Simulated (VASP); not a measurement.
Here is a VASP 6.6.1 calculation.

File INCAR:

```
SYSTEM = BIr
PREC = Accurate
ENCUT = 520
EDIFF = 1E-6
ISMEAR = -1
SIGMA = 0.05
LREAL = .FALSE.
LASPH = .TRUE.
NELM = 60
ALGO = Normal
ISIF = 2
LWAVE = .FALSE.
LCHARG = .FALSE.
GGA = PS
NBANDS = 13
```

The input KPOINTS:

```
regular mesh
0
G
  14 14 13
  0 0 0
```

Contents of POSCAR:

```
BIr
1.0
    2.5645034593      0.0000000000      0.0000000000
   -1.2822517296      2.2209251439      0.0000000000
    0.0000000000      0.0000000000      2.4722799902
B Ir
1 1
Direct
    0.0000000000      0.0000000000      0.5000000000
    0.6666666667      0.3333333333      0.0000000000
```

Potentials or basis: VASP PAW PBE potentials, release 64 (B, Ir).

Run with:

```bash
$ cat potpaw_PBE.64/B/POTCAR potpaw_PBE.64/Ir/POTCAR > POTCAR
$ mpirun -np 1 vasp_std > vasp.out
```

Predict the pressure.

342.2 GPa.

Predict the band gap on the k mesh.

zero (bands 6 and 7 overlap by 2.16 eV).

Stress tensor (GPa, compression positive):
```
341.91   0.00   0.00
  0.00 341.91   0.00
  0.00   0.00 342.93
```

Caveat: the cell stands under pressure; the PAW data sets were made with another functional, which shifts forces and pressure a little; spin-orbit coupling is left out, which moves the levels of the heavy elements.

Cost: the PBEsol single point behind this (2 atoms in its input) took 47 s of wall time on one MPI rank of Intel Xeon 8259CL. The host was shared with other jobs.
